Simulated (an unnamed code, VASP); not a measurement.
## Cross-check of Ga2O3 (partly crystallised Ga2O3) between VASP and the unnamed code

Aim: how closely do two programs agree when they are given the same cell, functional and k mesh? Of the first pair: The structure shown is the start of the unnamed-code relaxation below; VASP solves that cell, so the two are compared at the walk's first step.

Method: plane waves, with VASP 6.6.1 beside it; PBEsol, in the unnamed code.

## Step 1: Starting point

The cell holds 65 atoms: 26 Ga and 39 O. Cell: a = 8.762 Å, b = 8.986 Å, c = 8.883 Å, α = 88.7°, β = 91.8°, γ = 87.4°. As first built, before any earlier steps moved the atoms or strained the cell (in the runner's words): 65 atoms (26 Fe, 39 O) placed at random at 4.44 g/cm^3, melted at 5000 K for 10 ps at fixed volume with the Morse and Coulomb pair potential with partial charges (Pedone, Malavasi, Menziani, Cormack and Segre, J. Phys. Chem. B 110, 11780 (2006)). Quenched from 5000 K to 300 K at 100 K/ps and fixed volume, held 10 ps at zero pressure, then minimised at fixed cell. Then Fe was replaced by Ga and the cell scaled by 1.003 (the potential has no terms for the new elements, so the cell is a start for a DFT relaxation).

## Step 2: unnamed code: relaxation, PBEsol

The unnamed code runs on its PAW soft_1 files.

The two programs are compared at the cell with which this relaxation starts, whose forces are those of its first step.

input.yaml reads:

```yaml
crystal:
  lattice:
    - [8.75855, 0.20087, -0.13889]
    - [0.20312, 8.98306, 0.10646]
    - [-0.13783, 0.10507, 8.8809]
  atoms:
    - { symbol: Ga, position: [0.83301, 0.95786, 0.839] }
    - { symbol: Ga, position: [0.37295, 0.1532, 0.50938] }
    - { symbol: Ga, position: [0.87468, 0.65764, 0.98419] }
    - { symbol: Ga, position: [0.59456, 0.45109, 0.11642] }
    - { symbol: Ga, position: [0.84177, 0.67827, 0.64687] }
    - { symbol: Ga, position: [0.76332, 0.00855, 0.46737] }
    - { symbol: Ga, position: [0.09558, 0.94432, 0.61143] }
    - { symbol: Ga, position: [0.21399, 0.88129, 0.96823] }
    - { symbol: Ga, position: [0.4596, 0.41687, 0.68798] }
    - { symbol: Ga, position: [0.1757, 0.22414, 0.7761] }
    - { symbol: Ga, position: [0.96187, 0.90261, 0.2007] }
    - { symbol: Ga, position: [0.27332, 0.50879, 0.98176] }
    - { symbol: Ga, position: [0.4171, 0.54361, 0.38074] }
    - { symbol: Ga, position: [0.12945, 0.56529, 0.60158] }
    - { symbol: Ga, position: [0.49948, 0.82244, 0.56209] }
    - { symbol: Ga, position: [0.53066, 0.69907, 0.88494] }
    - { symbol: Ga, position: [0.49224, 0.04994, 0.85436] }
    - { symbol: Ga, position: [0.01833, 0.31063, 0.06182] }
    - { symbol: Ga, position: [0.73915, 0.14038, 0.13248] }
    - { symbol: Ga, position: [0.799, 0.35197, 0.82926] }
    - { symbol: Ga, position: [0.68423, 0.7327, 0.28226] }
    - { symbol: Ga, position: [0.03395, 0.17557, 0.37471] }
    - { symbol: Ga, position: [0.30221, 0.89425, 0.31721] }
    - { symbol: Ga, position: [0.75712, 0.39068, 0.47402] }
    - { symbol: Ga, position: [0.05151, 0.55473, 0.27681] }
    - { symbol: Ga, position: [0.36395, 0.1856, 0.13479] }
    - { symbol: O, position: [0.28366, 0.109, 0.30728] }
    - { symbol: O, position: [0.88011, 0.53818, 0.81085] }
    - { symbol: O, position: [0.22843, 0.44442, 0.74467] }
    - { symbol: O, position: [0.98012, 0.24615, 0.8582] }
    - { symbol: O, position: [0.46992, 0.61315, 0.59288] }
    - { symbol: O, position: [0.06223, 0.35048, 0.2695] }
    - { symbol: O, position: [0.78609, 0.35862, 0.04521] }
    - { symbol: O, position: [0.29048, 0.90418, 0.52362] }
    - { symbol: O, position: [0.65977, 0.66059, 0.06786] }
    - { symbol: O, position: [0.64776, 0.51254, 0.33089] }
    - { symbol: O, position: [0.0452, 0.74401, 0.66211] }
    - { symbol: O, position: [0.16526, 0.00665, 0.80662] }
    - { symbol: O, position: [0.151, 0.17621, 0.56219] }
    - { symbol: O, position: [0.31541, 0.70449, 0.93063] }
    - { symbol: O, position: [0.47959, 0.8705, 0.76727] }
    - { symbol: O, position: [0.69344, 0.08978, 0.92191] }
    - { symbol: O, position: [0.89812, 0.69646, 0.23246] }
    - { symbol: O, position: [0.41759, 0.35416, 0.48498] }
    - { symbol: O, position: [0.553, 0.02912, 0.50792] }
    - { symbol: O, position: [0.38771, 0.48943, 0.17174] }
    - { symbol: O, position: [0.20527, 0.60364, 0.41082] }
    - { symbol: O, position: [0.92591, 0.51533, 0.51298] }
    - { symbol: O, position: [0.95738, 0.11718, 0.1454] }
    - { symbol: O, position: [0.16889, 0.84239, 0.17188] }
    - { symbol: O, position: [0.73928, 0.77094, 0.81264] }
    - { symbol: O, position: [0.06304, 0.5367, 0.05486] }
    - { symbol: O, position: [0.95988, 0.8549, 0.98096] }
    - { symbol: O, position: [0.50646, 0.48345, 0.89195] }
    - { symbol: O, position: [0.73853, 0.94824, 0.242] }
    - { symbol: O, position: [0.47114, 0.7632, 0.329] }
    - { symbol: O, position: [0.72216, 0.78505, 0.49805] }
    - { symbol: O, position: [0.23479, 0.29085, 0.99891] }
    - { symbol: O, position: [0.81412, 0.20974, 0.39716] }
    - { symbol: O, position: [0.88265, 0.01483, 0.65203] }
    - { symbol: O, position: [0.40031, 0.20081, 0.73823] }
    - { symbol: O, position: [0.5593, 0.24309, 0.16751] }
    - { symbol: O, position: [0.67424, 0.34915, 0.66149] }
    - { symbol: O, position: [0.38871, 0.00753, 0.02978] }
    - { symbol: O, position: [0.00031, 0.96727, 0.40425] }
kpoints:
  mp_grid: { grid: [1, 1, 1] }
hamiltonian:
  xc: pbesol
  pseudopotentials: { kind: paw, paw: { folder: soft_1 }, xc_functional: pbe }
scf:
  occupations: { method: fixed }
output:
  forces: true
  eigenvalues: true
  stress: true
relax:
  f_tol: 0.05
  max_steps: 70
```

The run is started by

```sh
$ dft run input.yaml --threads 4 --pin off --max-ram 8192MiB --backend cpu --events-out ev --progress --plain --runs-dir out
```

Numbers of over 12 decimals in the logs are rounded to 6 here.

What it wrote:

```text
Warning: output.stress: scf.convergence.dr2_threshold = 1e-7 eV (the SCF's general default) is looser than the 6.5e-9 eV advised for a printed stress (1e-10 eV for each atom of the cell: 65). What an SCF threshold leaves in a stress goes as its square root, and in the free energy as the threshold itself, and one threshold admits the most on a small cell: [figures from the program's tests cut] Every solve of this run  [...]
Engine: dft, aarch64-unknown-linux-gnu
Pseudopotentials: kind: paw
Pseudopotential: Ga, paw, valence charge 13, recommended cutoff 420 eV (normal), soft_1/Ga.paw
Pseudopotential: O, paw, valence charge 6, recommended cutoff 420 eV (normal), soft_1/O.paw
Functional definition: PBEsol
  exchange = pbesol_x
  correlation = pbesol_c
Crystal: 65 atoms, lattice volume = 698.098 Å³
Basis set: ecut = 420 eV, 13635 PW (Γ), exchange–correlation on 120×128×120 points (8 copies of the dense FFT grid, shifted against one another)
Bands: 351, of which v1, the nominal top of the filled ones, is band 286 counted from 1 (285 counted from 0)
Symmetry: 1 space group operations
Space group: P1 (ITA 1), of the structure as read, at distance tolerance 8.9e-5 Å
k-points: 1
Non-local potential: Ga, projectors of the file, l = 0: 2, l = 1: 2, l = 2: 3, l = 3: 1
Non-local potential: O, projectors of the file, l = 0: 2, l = 1: 2, l = 2: 1
PAW form: soft (Blöchl's): semilocal exchange-correlation on the pseudo side does not see the compensation charge
PAW frozen core: Ga, regenerated for the run's functional, and the local potential with it (the file was generated under x = pbe(κ = 0.804, μ = 0.219515), c = pbe(β = 0.066725))
PAW frozen core: O, regenerated for the run's functional, and the local potential with it (the file was generated under x = pbe(κ = 0.804, μ = 0.219515), c = pbe(β = 0.066725))
PAW one-centre angular grid: Ga, 590 points (default); XC on 64 Gauss nodes
PAW one-centre angular grid: O, 110 points (default); XC on 64 Gauss nodes
Initial density: superposition of atomic densities (chi_scale 0.1, normalization cell, long waves kept (reshape's long-wave potential 0.12 eV rms))
Initial wavefunctions: pseudopotential atomic-orbital guess
Functional: x = pbesol(κ = 0.804, μ = 0.123457), c = pbesol(β = 0.046)
SCF iter   1: F=—  HF=-119230.917740 eV  |F-HF|=—  |Δ(HF+E_count)|=         —  Δρ=1.15e-1  dr2=4.29e1  ethr=3.10e-3  ⟨swp⟩=4.0  Hψ=970  notcnv=0  defer=58
preconditioner: auto → Resta (q_TF=auto, 2.639 Å⁻¹)  ε∞=4.3  [insulator: Δε(μ)=2.493 eV  Ē_g=18.561 eV  n_scr=228 (ndim 8)  ℏωp=33.6 eV  f_vac=0.012  ε∞_Penn≈4.3]
SCF iter   2: F=—  HF=-119220.023666 eV  |F-HF|=—  |Δ(HF+E_count)|=    1.09e1  Δρ=5.20e-2  dr2=9.22e0  ethr=3.10e-3  ⟨swp⟩=2.0  Hψ=658  notcnv=0  defer=58
SCF iter   3: F=—  HF=-119216.455460 eV  |F-HF|=—  |Δ(HF+E_count)|=    3.57e0  Δρ=1.56e-2  dr2=1.34e0  ethr=1.61e-3  ⟨swp⟩=3.0  Hψ=576  notcnv=0  defer=58
SCF iter   4: F=—  HF=-119215.928948 eV  |F-HF|=—  |Δ(HF+E_count)|=   5.27e-1  Δρ=4.67e-3  dr2=1.46e-1  ethr=2.33e-4  ⟨swp⟩=2.0  Hψ=546  notcnv=0  defer=63
SCF iter   5: F=—  HF=-119216.003599 eV  |F-HF|=—  |Δ(HF+E_count)|=   7.47e-2  Δρ=2.90e-3  dr2=4.50e-2  ethr=2.54e-5  ⟨swp⟩=2.0  Hψ=670  notcnv=0  defer=63
SCF iter   6: F=—  HF=-119216.016027 eV  |F-HF|=—  |Δ(HF+E_count)|=   1.24e-2  Δρ=6.74e-4  dr2=2.90e-3  ethr=7.87e-6  ⟨swp⟩=2.0  Hψ=560  notcnv=0  defer=63
SCF iter   7: F=—  HF=-119216.018033 eV  |F-HF|=—  |Δ(HF+E_count)|=   2.01e-3  Δρ=6.11e-4  dr2=2.12e-3  ethr=5.08e-7  ⟨swp⟩=2.0  Hψ=581  notcnv=0  defer=63
SCF iter   8: F=—  HF=-119216.017711 eV  |F-HF|=—  |Δ(HF+E_count)|=   3.23e-4  Δρ=9.90e-5  dr2=6.75e-5  ethr=3.70e-7  ⟨swp⟩=2.0  Hψ=578  notcnv=0  defer=63
SCF iter   9: F=-119216.017778 eV  HF=-119216.017782 eV  |F-HF|=3.83e-6  |Δ(HF+E_count)|=   7.16e-5  Δρ=4.24e-5  dr2=1.14e-5  ethr=1.09e-8  ⟨swp⟩=12.0  Hψ=1567  notcnv=0
SCF 1 converged in 9 iterations: F = -119216.017778 eV  dr2 = 1.14e-5
[...]
--- Relaxed structure (3 steps of the walk, 3 accepted, 0 SCFs on fresh bases) ---
  F+E_penalty+E_count = -119216.05189227 eV   max|allowed force component| = 4.881e-2 eV/Å
  atoms:
    - { symbol: Ga, position: [0.833237, 0.957630, 0.838803] }
    - { symbol: Ga, position: [0.371918, 0.154770, 0.509049] }
    - { symbol: Ga, position: [0.874571, 0.658007, 0.983638] }
    - { symbol: Ga, position: [0.594074, 0.451645, 0.116436] }
    - { symbol: Ga, position: [0.842123, 0.678234, 0.647270] }
    - { symbol: Ga, position: [0.762730, 0.00898688, 0.467379] }
    - { symbol: Ga, position: [0.095520, 0.943667, 0.612248] }
    - { symbol: Ga, position: [0.214118, 0.882123, 0.968598] }
    - { symbol: Ga, position: [0.460059, 0.416395, 0.687784] }
    - { symbol: Ga, position: [0.176442, 0.224522, 0.775964] }
    - { symbol: Ga, position: [0.961987, 0.901820, 0.200973] }
    - { symbol: Ga, position: [0.272880, 0.508982, 0.981286] }
    - { symbol: Ga, position: [0.417528, 0.544438, 0.380718] }
    - { symbol: Ga, position: [0.130000, 0.564915, 0.600764] }
    - { symbol: Ga, position: [0.499667, 0.822043, 0.561988] }
    - { symbol: Ga, position: [0.530014, 0.698052, 0.884778] }
    - { symbol: Ga, position: [0.492241, 0.048318, 0.855116] }
    - { symbol: Ga, position: [0.018324, 0.310103, 0.062155] }
    - { symbol: Ga, position: [0.739596, 0.140612, 0.131994] }
    - { symbol: Ga, position: [0.798830, 0.352989, 0.829355] }
    - { symbol: Ga, position: [0.684272, 0.733449, 0.281726] }
    - { symbol: Ga, position: [0.033158, 0.174410, 0.374640] }
    - { symbol: Ga, position: [0.301522, 0.895588, 0.316915] }
    - { symbol: Ga, position: [0.758459, 0.391954, 0.474524] }
    - { symbol: Ga, position: [0.051499, 0.553177, 0.277270] }
    - { symbol: Ga, position: [0.365228, 0.184722, 0.135212] }
    - { symbol: O, position: [0.283280, 0.109956, 0.307171] }
    - { symbol: O, position: [0.880650, 0.537326, 0.810745] }
    - { symbol: O, position: [0.229362, 0.444462, 0.745134] }
    - { symbol: O, position: [0.981209, 0.246010, 0.858890] }
    - { symbol: O, position: [0.470774, 0.612811, 0.592541] }
    - { symbol: O, position: [0.060621, 0.349219, 0.269586] }
    - { symbol: O, position: [0.785639, 0.358578, 0.045146] }
    - { symbol: O, position: [0.290157, 0.903560, 0.523399] }
    - { symbol: O, position: [0.659400, 0.660614, 0.067371] }
    - { symbol: O, position: [0.648137, 0.513183, 0.330387] }
    - { symbol: O, position: [0.044562, 0.743942, 0.662321] }
    - { symbol: O, position: [0.165735, 0.00700442, 0.806477] }
    - { symbol: O, position: [0.150204, 0.177273, 0.562109] }
    - { symbol: O, position: [0.314535, 0.703878, 0.929403] }
    - { symbol: O, position: [0.477700, 0.869628, 0.767159] }
    - { symbol: O, position: [0.692335, 0.090072, 0.921984] }
    - { symbol: O, position: [0.897847, 0.696798, 0.232378] }
    - { symbol: O, position: [0.417428, 0.354618, 0.484883] }
    - { symbol: O, position: [0.552002, 0.028903, 0.508172] }
    - { symbol: O, position: [0.387240, 0.491932, 0.171483] }
    - { symbol: O, position: [0.204533, 0.603415, 0.410062] }
    - { symbol: O, position: [0.926757, 0.514859, 0.513138] }
    - { symbol: O, position: [0.957739, 0.116543, 0.145541] }
    - { symbol: O, position: [0.169734, 0.842852, 0.171858] }
[...]
- { symbol: O, position: [0.235399, 0.291093, 0.999266] }
    - { symbol: O, position: [0.813626, 0.209823, 0.397523] }
    - { symbol: O, position: [0.881841, 0.015388, 0.652128] }
    - { symbol: O, position: [0.400509, 0.200335, 0.738115] }
    - { symbol: O, position: [0.558767, 0.243732, 0.167559] }
    - { symbol: O, position: [0.675389, 0.349208, 0.661281] }
    - { symbol: O, position: [0.389791, 0.00585583, 0.030717] }
    - { symbol: O, position: [0.000807089, 0.966365, 0.404790] }
```

Elapsed: 24 s, on 4 threads of Arm Neoverse V2, shared host; peak memory 1 GiB.

## Step 3: VASP: single point, PBEsol, start cell, pair 1

The same cell, functional and mesh now go to VASP, with its own data sets.

Lines of VASP's logs that name or quote its potential files are left out.

INCAR reads:

```
SYSTEM = Ga2O3
PREC = Accurate
ENCUT = 520
EDIFF = 1E-06
NELM = 120
ISMEAR = 0
SIGMA = 0.01
LREAL = Auto
ALGO = Normal
GGA = PS
NBANDS = 336
LORBIT = 11
LWAVE = .FALSE.
LCHARG = .FALSE.
ISIF = 2
LASPH = .TRUE.
GGA_COMPAT = .FALSE.
EFERMI = MIDGAP
NCORE = 2
```

POSCAR reads:

```
Ga2O3
1.0
    8.7585500000      0.2008700000     -0.1388900000
    0.2031200000      8.9830600000      0.1064600000
   -0.1378300000      0.1050700000      8.8809000000
Ga O
26 39
Direct
    0.8330122552      0.9578605207      0.8390054207
    0.3729488714      0.1531955445      0.5093841470
    0.8746848909      0.6576370902      0.9841877445
    0.5945644120      0.4510865006      0.1164247297
    0.8417703847      0.6782707397      0.6468719145
    0.7633206971      0.0085454971      0.4673746870
    0.0955824445      0.9443171332      0.6114294096
    0.2139902339      0.8812902643      0.9682350823
    0.4596021757      0.4168728674      0.6879768786
    0.1756959924      0.2241400399      0.7760970699
    0.9618743301      0.9026100995      0.2007007009
    0.2733182248      0.5087848951      0.9817581471
    0.4170963560      0.5436135335      0.3807449038
    0.1294501380      0.5652849939      0.6015830703
    0.4994797615      0.8224381541      0.5620844710
    0.5306558224      0.6990742947      0.8849417669
    0.4922402810      0.0499447305      0.8543559928
    0.0183277468      0.3106317413      0.0618153211
    0.7391458730      0.1403762642      0.1324770590
    0.7990026946      0.3519706709      0.8292631025
    0.6842317139      0.7327014668      0.2822607556
    0.0339536772      0.1755648277      0.3747058513
    0.3022054074      0.8942461923      0.3172056728
    0.7571207182      0.3906810599      0.4740245460
    0.0515126012      0.5547295152      0.2768073147
    0.3639506695      0.1855971620      0.1347938198
    0.2836556556      0.1089981068      0.3072766269
    0.8801049793      0.5381816124      0.8108460816
    0.2284243785      0.4444225286      0.7446669414
    0.9801153025      0.2461469422      0.8582039445
    0.4699150503      0.6131445701      0.5928781014
    0.0622313204      0.3504800024      0.2695032268
    0.7860875761      0.3586248375      0.0452094386
    0.2904832786      0.9041834561      0.5236165087
    0.6597750606      0.6605924380      0.0678545516
    0.6477554523      0.5125445836      0.3308900290
    0.0452057377      0.7440060696      0.6621143959
    0.1652586166      0.0066516919      0.8066237240
    0.1509946661      0.1762095411      0.5621854070
    0.3154143865      0.7044884150      0.9306273089
    0.4795927227      0.8704992819      0.7672687768
    0.6934400271      0.0897850017      0.9219058174
    0.8981252656      0.6964629557      0.2324646344
    0.4175928574      0.3541622613      0.4849841072
    0.5530016810      0.0291160430      0.5079222499
    0.3877078474      0.4894296542      0.1717443122
    0.2052751478      0.6036363520      0.4108195723
    0.9259102279      0.5153270088      0.5129815625
    0.9573775961      0.1171776917      0.1454014162
    0.1688846796      0.8423873810      0.1718830110
    0.7392790960      0.7709418144      0.8126433141
    0.0630410121      0.5366960322      0.0548614562
    0.9598801578      0.8549001605      0.9809597095
    0.5064581031      0.4834489699      0.8919449592
    0.7385296035      0.9482430338      0.2420052498
    0.4711423598      0.7632025118      0.3289966583
    0.7221615120      0.7850453396      0.4980491938
    0.2347881378      0.2908454713      0.9989129835
    0.8141230660      0.2097433867      0.3971606787
    0.8826526779      0.0148271041      0.6520299899
    0.4003128955      0.2008139354      0.7382270723
    0.5592948284      0.2430858329      0.1675057191
    0.6742387666      0.3491529992      0.6614953658
    0.3887143667      0.0075352725      0.0297814786
    0.0003133986      0.9672720573      0.4042459373
```

KPOINTS reads:

```
Automatic mesh
0
Gamma
1 1 1
0 0 0
```

The projector-augmented-wave data sets are Ga_d and O (PBE family, release 64).

The run is started by

```sh
$ mpirun -np 8 vasp_gam
```

What it wrote:

```text
[banner, memory and clock lines left out]
running    8 mpi-ranks, on    1 nodes
[...]
|                                                                             |
|               ----> ADVICE to this user running VASP <----                  |
|                                                                             |
|     You enforced a specific xc type in the INCAR file but a different       |
|     [... a line on the potential file left out ...]
|     I HOPE YOU KNOW WHAT YOU ARE DOING!                                     |
|                                                                             |

 LDA part: xc-table for (Slater+PW92), standard interpolation
 POSCAR, INCAR and KPOINTS ok, starting setup
[...]
entering main loop
       N       E                     dE             d eps       ncg     rms          rms(c)
DAV:   1     0.161961849557E+05    0.16196E+05   -0.20220E+05   696   0.363E+03
DAV:   2     0.394848098365E+04   -0.12248E+05   -0.11529E+05   672   0.107E+03
DAV:   3     0.166473504364E+03   -0.37820E+04   -0.35488E+04   840   0.394E+02
DAV:   4    -0.404258970061E+03   -0.57073E+03   -0.55508E+03   768   0.159E+02
[...]
DAV:  19    -0.409178758189E+03    0.37289E-06   -0.18357E-05  1008   0.293E-02    0.318E-03
DAV:  20    -0.409178759263E+03   -0.10741E-05   -0.10486E-05   720   0.147E-02    0.188E-03
DAV:  21    -0.409178759312E+03   -0.49520E-07   -0.39483E-06   552   0.971E-03
   1 F= -.40917876E+03 E0= -.40917876E+03  d E =0.000000E+00
```

Parts of OUTCAR (step 3):

```text
  Total        1.8549021      3.3553382      2.2634222     -9.9950972     -0.2698027      0.2883794
  in kB        4.2571106      7.7007005      5.1946885    -22.9393421     -0.6192132      0.6618479
  external PRESSURE =       5.7174999 kB  Pullay stress =       0.0000000 kB

 POSITION                                       TOTAL-FORCE (eV/Angst)
 -----------------------------------------------------------------------------------
      7.37490      8.86000      7.43740         0.038717     -0.169605     -0.177197
      3.22740      1.50460      4.48830        -0.068058      0.224047     -0.048838
      7.65890      6.18670      8.68900         0.012397      0.098359     -0.056948
      5.28310      4.18380      0.99940         0.016769      0.015046     -0.007180
      7.42130      6.33000      5.70010         0.115820     -0.023914      0.048550
      6.62290      0.27920      4.04560         0.036840      0.047523     -0.020019
      0.94470      8.56630      5.51730         0.024598     -0.119358      0.107719
      1.91980      8.06140      8.66290        -0.043195      0.164328      0.069729
      4.01530      3.90940      6.09040        -0.039456     -0.001017     -0.017970
      1.47740      2.13030      6.89190         0.005175     -0.006738     -0.051137
      8.58030      8.32250      1.74490        -0.029858     -0.071882      0.011721
      2.36190      4.72850      8.73510        -0.007243      0.088357     -0.060489
      3.71110      5.00710      3.38130         0.027695     -0.018460      0.028365
      1.16570      5.16720      5.38480         0.028653     -0.055756     -0.162822
[...]
-----------------------------------------------------------------------------------
    total drift:                               -0.007663     -0.013010     -0.014593

  FREE ENERGIE OF THE ION-ELECTRON SYSTEM (eV)
  ---------------------------------------------------
  free  energy   TOTEN  =      -409.1787593125 eV

  energy  without entropy=     -409.1787593125  energy(sigma->0) =     -409.17875931

[... 2 further parts left out ...]
```

The run ends at a pressure of 0.57 GPa, with forces up to 0.35 eV/Å.

(Continued in part 2 of 3.)

[Lines on the potential files, build, host, timing and source positions are cut from VASP's logs without a mark.]

[Logs are printed without paths, hosts, clocks, repeated set-up lines and the standing remarks that a program may print on its own settings, such as how far it seeks lower states.]

[Hosts, paths, dates, database ids (printed as entryN), source tags and the programs' standing remarks are cut or masked in the printed files.]

[VASP runs that did not converge can be left out without a line of their own.]
